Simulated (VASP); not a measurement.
# GdZn (Pm-3m) in VASP: further runs

Runs on GdZn. Level: LDA. Tasks: single point.

All numbers are computed with VASP 6.6.1; they aren't measurements. Logs are shortened: lines on timing, memory, paths and dates and some standing lists are left out, and cuts for length are marked.

## (1) The cell of the first run

It takes space group Pm-3m (No. 221, cubic). The conventional cell has a = 3.519 Å, b = 3.519 Å, c = 3.519 Å, α = 90.00°, β = 90.00°, γ = 90.00°. Gd (site symmetry m-3m) has 8 Zn at 3.05 Å and 6 Gd at 3.52 Å within 4.0 Å. Within 4.0 Å of Zn (site symmetry m-3m) lie 8 Gd at 3.05 Å and 6 Zn at 3.52 Å.

## (2) Single point, LDA (21.79 Å³/atom)

The input, INCAR:

```
SYSTEM = GdZn
PREC     = Accurate       ! precision mode
ENCUT    = 690            ! plane-wave cutoff, eV
EDIFF    = 1E-6           ! SCF threshold, eV
ISMEAR   = -1             ! smearing method
SIGMA    = 0.05           ! smearing width, eV
LREAL    = .FALSE.        ! projectors in reciprocal space
LASPH    = .TRUE.         ! aspherical terms in the spheres
NELM     = 300            ! most SCF steps
ALGO     = All            ! electronic algorithm
ISIF     = 2              ! what is computed and relaxed
LWAVE    = .FALSE.        ! write WAVECAR
LCHARG   = .TRUE.         ! write CHGCAR
GGA      = CA             ! functional
LVHAR    = .TRUE.       
NBANDS   = 22             ! bands
GGA_COMPAT= .FALSE.      
LMAXMIX  = 6              ! l up to which the mixer works
ISEARCH  = 1            
KPAR     = 4
```

The input, KPOINTS:

```
regular mesh
0
G
  11 11 11
  0 0 0
```

The input, POSCAR:

```
GdZn
1.0
    3.5188263733      0.0000000000      0.0000000000
    0.0000000000      3.5188263733      0.0000000000
    0.0000000000      0.0000000000      3.5188263733
Gd Zn
1 1
Direct
    0.0000000000      0.0000000000      0.0000000000
    0.5000000000      0.5000000000      0.5000000000
```

Potentials or basis: VASP PAW PBE potentials, release 64 (Gd, Zn).

Launch:

```
cat potpaw_PBE.64/Gd/POTCAR potpaw_PBE.64/Zn/POTCAR > POTCAR
mpirun -np 4 vasp_std > vasp.out
```

OUTCAR:

```text
SYSTEM = GdZn
   PREC = Accurate
   ENCUT = 690
   EDIFF = 1E-6
   ISMEAR = -1
   LREAL = .FALSE.
   LASPH = .TRUE.
   NELM = 300
   ISIF = 2
   GGA = CA

 ion  position               nearest neighbor table
   1  0.000  0.000  0.000-   2 3.05   2 3.05   2 3.05   2 3.05   2 3.05   2 3.05   2 3.05   2 3.05

   2  0.500  0.500  0.500-   1 3.05   1 3.05   1 3.05   1 3.05   1 3.05   1 3.05   1 3.05   1 3.05

  LATTYP: Found a simple cubic cell.
 ALAT       =     3.5188263733

  Lattice vectors:

 A1 = (   3.5188263733,   0.0000000000,   0.0000000000)
 A2 = (   0.0000000000,   3.5188263733,   0.0000000000)
 A3 = (   0.0000000000,   0.0000000000,   3.5188263733)

Analysis of symmetry for initial positions (statically):
=====================================================================
 Subroutine PRICEL returns:
 Original cell was already a primitive cell.

 Routine SETGRP: Setting up the symmetry group for a
 simple cubic supercell.

 Subroutine GETGRP returns: Found 48 space group operations
 (whereof 48 operations were pure point group operations)
 out of a pool of 48 trial point group operations.

The static configuration has the point symmetry O_h .

Analysis of symmetry for dynamics (positions and initial velocities):
=====================================================================
 Subroutine PRICEL returns:
 Original cell was already a primitive cell.

 Routine SETGRP: Setting up the symmetry group for a
 simple cubic supercell.

 Subroutine GETGRP returns: Found 48 space group operations
 (whereof 48 operations were pure point group operations)
 out of a pool of 48 trial point group operations.

The dynamic configuration has the point symmetry O_h .

 Subroutine INISYM returns: Found 48 space group operations
 (whereof 48 operations are pure point group operations),
 and found     1 'primitive' translations

----------------------------------------------------------------------------------------

                                     Primitive cell

  volume of cell :      43.5706

  direct lattice vectors                    reciprocal lattice vectors
     3.518826373  0.000000000  0.000000000     0.284185661  0.000000000  0.000000000
     0.000000000  3.518826373  0.000000000     0.000000000  0.284185661  0.000000000
     0.000000000  0.000000000  3.518826373     0.000000000  0.000000000  0.284185661

  length of vectors
     3.518826373  3.518826373  3.518826373     0.284185661  0.284185661  0.284185661

  position of ions in fractional coordinates (direct lattice)
     0.000000000  0.000000000  0.000000000
     0.500000000  0.500000000  0.500000000

  ion indices of the primitive-cell ions
   primitive index   ion index
                 1           1
                 2           2

----------------------------------------------------------------------------------------

 KPOINTS: regular mesh

Automatic generation of k-mesh.
 Grid dimensions read from file:
 generate k-points for:   11   11   11

 Generating k-lattice:

  Cartesian coordinates                     Fractional coordinates (reciprocal lattice)
     0.025835060  0.000000000  0.000000000     0.090909091  0.000000000  0.000000000
     0.000000000  0.025835060  0.000000000     0.000000000  0.090909091  0.000000000
     0.000000000  0.000000000  0.025835060     0.000000000  0.000000000  0.090909091

  Length of vectors
     0.025835060  0.025835060  0.025835060

  Shift w.r.t. Gamma in fractional coordinates (k-lattice)
     0.000000000  0.000000000  0.000000000

 Subroutine IBZKPT returns following result:
 ===========================================

 Found     56 irreducible k-points:

 Following reciprocal coordinates:
            Coordinates               Weight
  0.000000  0.000000  0.000000      1.000000
  0.090909  0.000000  0.000000      6.000000
  0.181818  0.000000  0.000000      6.000000
  0.272727  0.000000  0.000000      6.000000
  0.363636  0.000000  0.000000      6.000000
  0.454545  0.000000  0.000000      6.000000
[... 16 lines left out ...]
  0.181818  0.090909  0.090909     24.000000
  0.272727  0.090909  0.090909     24.000000
 [... further k-points ...]
   k-points           NKPTS =     56   k-points in BZ     NKDIM =     56   number of bands    NBANDS=     22
   number of dos      NEDOS =    301   number of ions     NIONS =      2
   total plane-waves  NPLWV =  27000
   dimension x,y,z NGX =    30 NGY =   30 NGZ =   30
   dimension x,y,z NGXF=    60 NGYF=   60 NGZF=   60
   ions per type =               1   1
   NGX,Y,Z   is equivalent  to a cutoff of  14.17, 14.17, 14.17 a.u.
   NGXF,Y,Z  is equivalent  to a cutoff of  28.35, 28.35, 28.35 a.u.
 SYSTEM =  GdZn
   PREC   = accura    normal or accurate (medium, high low for compatibility)
   ISTART =      0    job   : 0-new  1-cont  2-samecut
   ICHARG =      2    charge: 1-file 2-atom 10-const
   ISPIN  =      1    spin polarized calculation?
   LNONCOLLINEAR =      F non collinear calculations
   LSORBIT =      F    spin-orbit coupling
   LASPH  =      T    aspherical Exc in radial PAW
   ENCUT  =  690.0 eV  50.71 Ry    7.12 a.u.   7.54  7.54  7.54*2*pi/ulx,y,z
   NELM   =    300;   NELMIN=  2; NELMDL= -5     # of ELM steps
   EDIFF  = 0.1E-05   stopping-criterion for ELM
   LREAL  =      F    real-space projection
   EDIFFG = 0.1E-04   stopping-criterion for IOM
   NSW    =      0    number of steps for IOM
   IBRION =     -1    ionic relax: 0-MD 1-quasi-New 2-CG
   NFREE  =      0    steps in history (QN), initial steepest desc. (CG)
   ISIF   =      2    stress and relaxation
   ISYM   =      2    0-nonsym 1-usesym 2-fastsym
   POTIM  = 0.5000    time-step for ionic-motion
   TEBEG  =    0.0;   TEEND  =   0.0 temperature during run
   PSTRESS=    0.0 pullay stress
   NELECT =      30.0000    total number of electrons
   NUPDOWN=      -1.0000    fix difference up-down
   EMIN   =  10.00;   EMAX   =-10.00  energy-range for DOS
   EFERMI =   0.00;   METHOD = LEGACY
   ISMEAR =    -1;   SIGMA  =   0.05  broadening in eV -4-tet -1-fermi 0-gaus
   EFERMI_NEDOS =   21; number of points for ismear=-14 and -15
   IALGO  =     58    algorithm
   IMIX   =      4    mixing-type and parameters
     AMIX     =   0.40;   BMIX     =  1.00
     AMIX_MAG =   1.60;   BMIX_MAG =  1.00
  volume/ion in A,a.u.               =      21.79       147.01
  Fermi-wavevector in a.u.,A,eV,Ry     =   1.445609  2.731804 28.433243  2.089784
  Thomas-Fermi vector in A             =   2.563771
   LORBIT       =      0    0 simple, 1 ext, 2 COOP (PROOUT), +10 PAW based schemes
   GGA     = CA    functional components
   LHFCALC =     F    Hartree Fock is set to
   AEXX    =    0.0000 exact exchange contribution
   IVDW    =     0    specifies the selected vdW correction
   LEPSILON=     F    determine dielectric tensor
   LRPA    =     F    only Hartree local field effects (RPA)
 non-spin polarized calculation
  energy-cutoff  :      690.00
  volume of cell :       43.57
 maximum number of plane-waves:      1814
 NGX is ok and might be reduce to    30
   NGX = 15   NGY = 15   NGZ = 15

 number of electron      30.0000007 magnetization

 Free energy of the ion-electron system (eV)
  ---------------------------------------------------
  ext. energy  EPLUGINS =         0.00000000
  ---------------------------------------------------
  free energy    TOTEN  =        -7.65524697 eV

  energy without entropy =       -7.33741438  energy(sigma->0) =       -7.49633067

 E-fermi :   2.8246     XC(G=0): -11.2762

 val. band max:        2.8225333199   @ k =   0.2727   0.1818   0.0000
 cond. band min:       2.8237803793   @ k =   0.4545   0.1818   0.0909
 fundamental gap:      0.0012470594
 Fermi energy:         2.8246209594

 k-point     1 :       0.0000    0.0000    0.0000
  band No.  band energies     occupation
      1     -39.0689      2.00000
      2     -17.0034      2.00000
      3     -17.0034      2.00000
      4     -17.0034      2.00000
      5      -4.4395      2.00000
      6      -4.4395      2.00000
[... 14 lines left out ...]
     21       8.4183      0.00000
     22       8.5073      0.00000

 k-point     2 :       0.0909    0.0000    0.0000
  band No.  band energies     occupation
      1     -39.0659      2.00000
      2     -17.0587      2.00000
      3     -16.9989      2.00000
      4     -16.9989      2.00000
      5      -4.4343      2.00000
      6      -4.4204      2.00000
[... 14 lines left out ...]
     21       7.4402      0.00000
     22       8.0140      0.00000

 k-point     3 :       0.1818    0.0000    0.0000
  band No.  band energies     occupation
      1     -39.0578      2.00000
      2     -17.2035      2.00000
      3     -16.9868      2.00000
      4     -16.9868      2.00000
      5      -4.4202      2.00000
      6      -4.3702      2.00000
[... 14 lines left out ...]
     21       6.4763      0.00000
     22       7.5631      0.00000

 k-point     4 :       0.2727    0.0000    0.0000
  band No.  band energies     occupation
      1     -39.0472      2.00000
      2     -17.3860      2.00000
      3     -16.9710      2.00000
      4     -16.9710      2.00000
      5      -4.4017      2.00000
      6      -4.3066      2.00000
[... 14 lines left out ...]
     21       5.6808      0.00000
     22       7.8722      0.00000

 k-point     5 :       0.3636    0.0000    0.0000
  band No.  band energies     occupation
      1     -39.0374      2.00000
      2     -17.5471      2.00000
      3     -16.9563      2.00000
      4     -16.9563      2.00000
      5      -4.3847      2.00000
      6      -4.2502      2.00000
[... 417 lines left out ...]
 k-point    22 :       0.0909    0.0909    0.0909
  band No.  band energies     occupation
      1     -39.0599      2.00000
      2     -17.0598      2.00000
      3     -17.0434      2.00000
      4     -17.0434      2.00000
      5      -4.4040      2.00000
      6      -4.4040      2.00000
[... 14 lines left out ...]
     21       7.3120      0.00000
     22       7.3120      0.00000

 k-point    23 :       0.1818    0.0909    0.0909
  band No.  band energies     occupation
      1     -39.0519      2.00000
      2     -17.1925      2.00000
      3     -17.0392      2.00000
      4     -17.0308      2.00000
      5      -4.3928      2.00000
      6      -4.3551      2.00000
[... 14 lines left out ...]
     21       6.3079      0.00000
     22       7.5324      0.00000

 k-point    24 :       0.2727    0.0909    0.0909
  band No.  band energies     occupation
      1     -39.0413      2.00000
      2     -17.3718      2.00000
      3     -17.0213      2.00000
      4     -17.0142      2.00000
      5      -4.3782      2.00000
      6      -4.2945      2.00000
[... 14 lines left out ...]
     21       5.4697      0.00000
     22       7.8469      0.00000

 [... further k-points ...]

------------------------ aborting loop because EDIFF is reached ----------------------------------------

  FORCE on cell =-STRESS in cart. coord.  units (eV):
  Direction    XX          YY          ZZ          XY          YZ          ZX
  --------------------------------------------------------------------------------------
  -------------------------------------------------------------------------------------
  Total       -0.8256592     -0.8256592     -0.8256592      0.0000000      0.0000000     -0.0000000
  in kB      -30.3611257    -30.3611257    -30.3611257      0.0000000      0.0000000     -0.0000000
  external PRESSURE =     -30.3611257 kB  Pullay stress =       0.0000000 kB

 VOLUME and BASIS-vectors are now :
 -----------------------------------------------------------------------------
  energy-cutoff  :      690.00
  volume of cell :       43.57
      direct lattice vectors                 reciprocal lattice vectors
     3.518826373  0.000000000  0.000000000     0.284185661  0.000000000  0.000000000
     0.000000000  3.518826373  0.000000000     0.000000000  0.284185661  0.000000000
     0.000000000  0.000000000  3.518826373     0.000000000  0.000000000  0.284185661

 POSITION                                       TOTAL-FORCE (eV/Angst)
 -----------------------------------------------------------------------------------
      0.00000      0.00000      0.00000         0.000000      0.000000      0.000000
      1.75941      1.75941      1.75941         0.000000      0.000000      0.000000
 -----------------------------------------------------------------------------------
    total drift:                                0.000000      0.000000      0.000000

  FREE ENERGIE OF THE ION-ELECTRON SYSTEM (eV)
  ---------------------------------------------------
  free  energy   TOTEN  =        -7.6552469670 eV

  energy  without entropy=       -7.3374330926  energy(sigma->0) =       -7.49634003
```

It took 60 s on 4 MPI ranks of Intel Xeon Platinum 8259CL at 2.50GHz (Skylake/Cascade Lake), shared host; peak memory 0.28 GiB.

Results:

```
Free energy            : -7.6552 eV
Pressure               : -3.0 GPa
Band gap on the k mesh : zero (bands 15 and 16 overlap by 0.05 eV)
```

Caveat: the cell stands under tension; the PAW data sets were made with another functional, which shifts forces and pressure a little; spin-orbit coupling is left out, which moves the levels of the heavy elements; semilocal functionals describe open f shells poorly, which spoils levels, moments and volumes.

## (3) Single point, LDA (29.60 Å³/atom)

This run uses another cell than the first one, of 29.60 Å³/atom.

The input, INCAR:

```
ALGO = All
EDIFF = 1E-6
ENCUT = 690
GGA = CA
GGA_COMPAT = False
ISEARCH = 1
ISIF = 2
ISMEAR = -1
KPAR = 4
LASPH = True
LCHARG = True
LMAXMIX = 6
LREAL = False
LVHAR = True
LWAVE = False
NBANDS = 22
NELM = 300
PREC = Accurate
SIGMA = 0.05
```

The input, KPOINTS:

```
k-points
0
Gamma
  11 11 11
```

The input, POSCAR:

```
GdZn
1.0
    3.8973723543      0.0000000000      0.0000000000
    0.0000000000      3.8973723543      0.0000000000
    0.0000000000      0.0000000000      3.8973723543
Gd Zn
1 1
Direct
    0.0000000000      0.0000000000      0.0000000000
    0.5000000000      0.5000000000      0.5000000000
```

Potentials or basis: VASP PAW PBE potentials, release 64 (Gd, Zn).

Launch:

```
cat potpaw_PBE.64/Gd/POTCAR potpaw_PBE.64/Zn/POTCAR > POTCAR
mpirun -np 4 vasp_std > vasp.out
```

Wall time 62 s (4 MPI ranks of Intel Xeon Platinum 8259CL at 2.50GHz (Skylake/Cascade Lake), shared host); peak memory 0.36 GiB.

It converged, with:

```
Free energy            : -6.9124 eV
Pressure               : -9.8 GPa
Band gap on the k mesh : zero (bands 15 and 16 overlap by 0.03 eV)
```

Levels at points of the mesh, in eV from the Fermi level:
| k point | band 13 | band 14 | band 15 | band 16 | band 17 | band 18 | band 19 | band 20 |
| --- | --- | --- | --- | --- | --- | --- | --- | --- |
| (0.00, 0.00, 0.00) | -0.04 | -0.04 | -0.04 | -0.04 | 0.03 | 0.64 | 0.64 | 4.26 |

Caveat: the cell stands under tension; the PAW data sets were made with another functional, which shifts forces and pressure a little; spin-orbit coupling is left out, which moves the levels of the heavy elements; semilocal functionals describe open f shells poorly, which spoils levels, moments and volumes. Spin polarisation is off, so any magnetic state and its effect on volume and gap are missing.
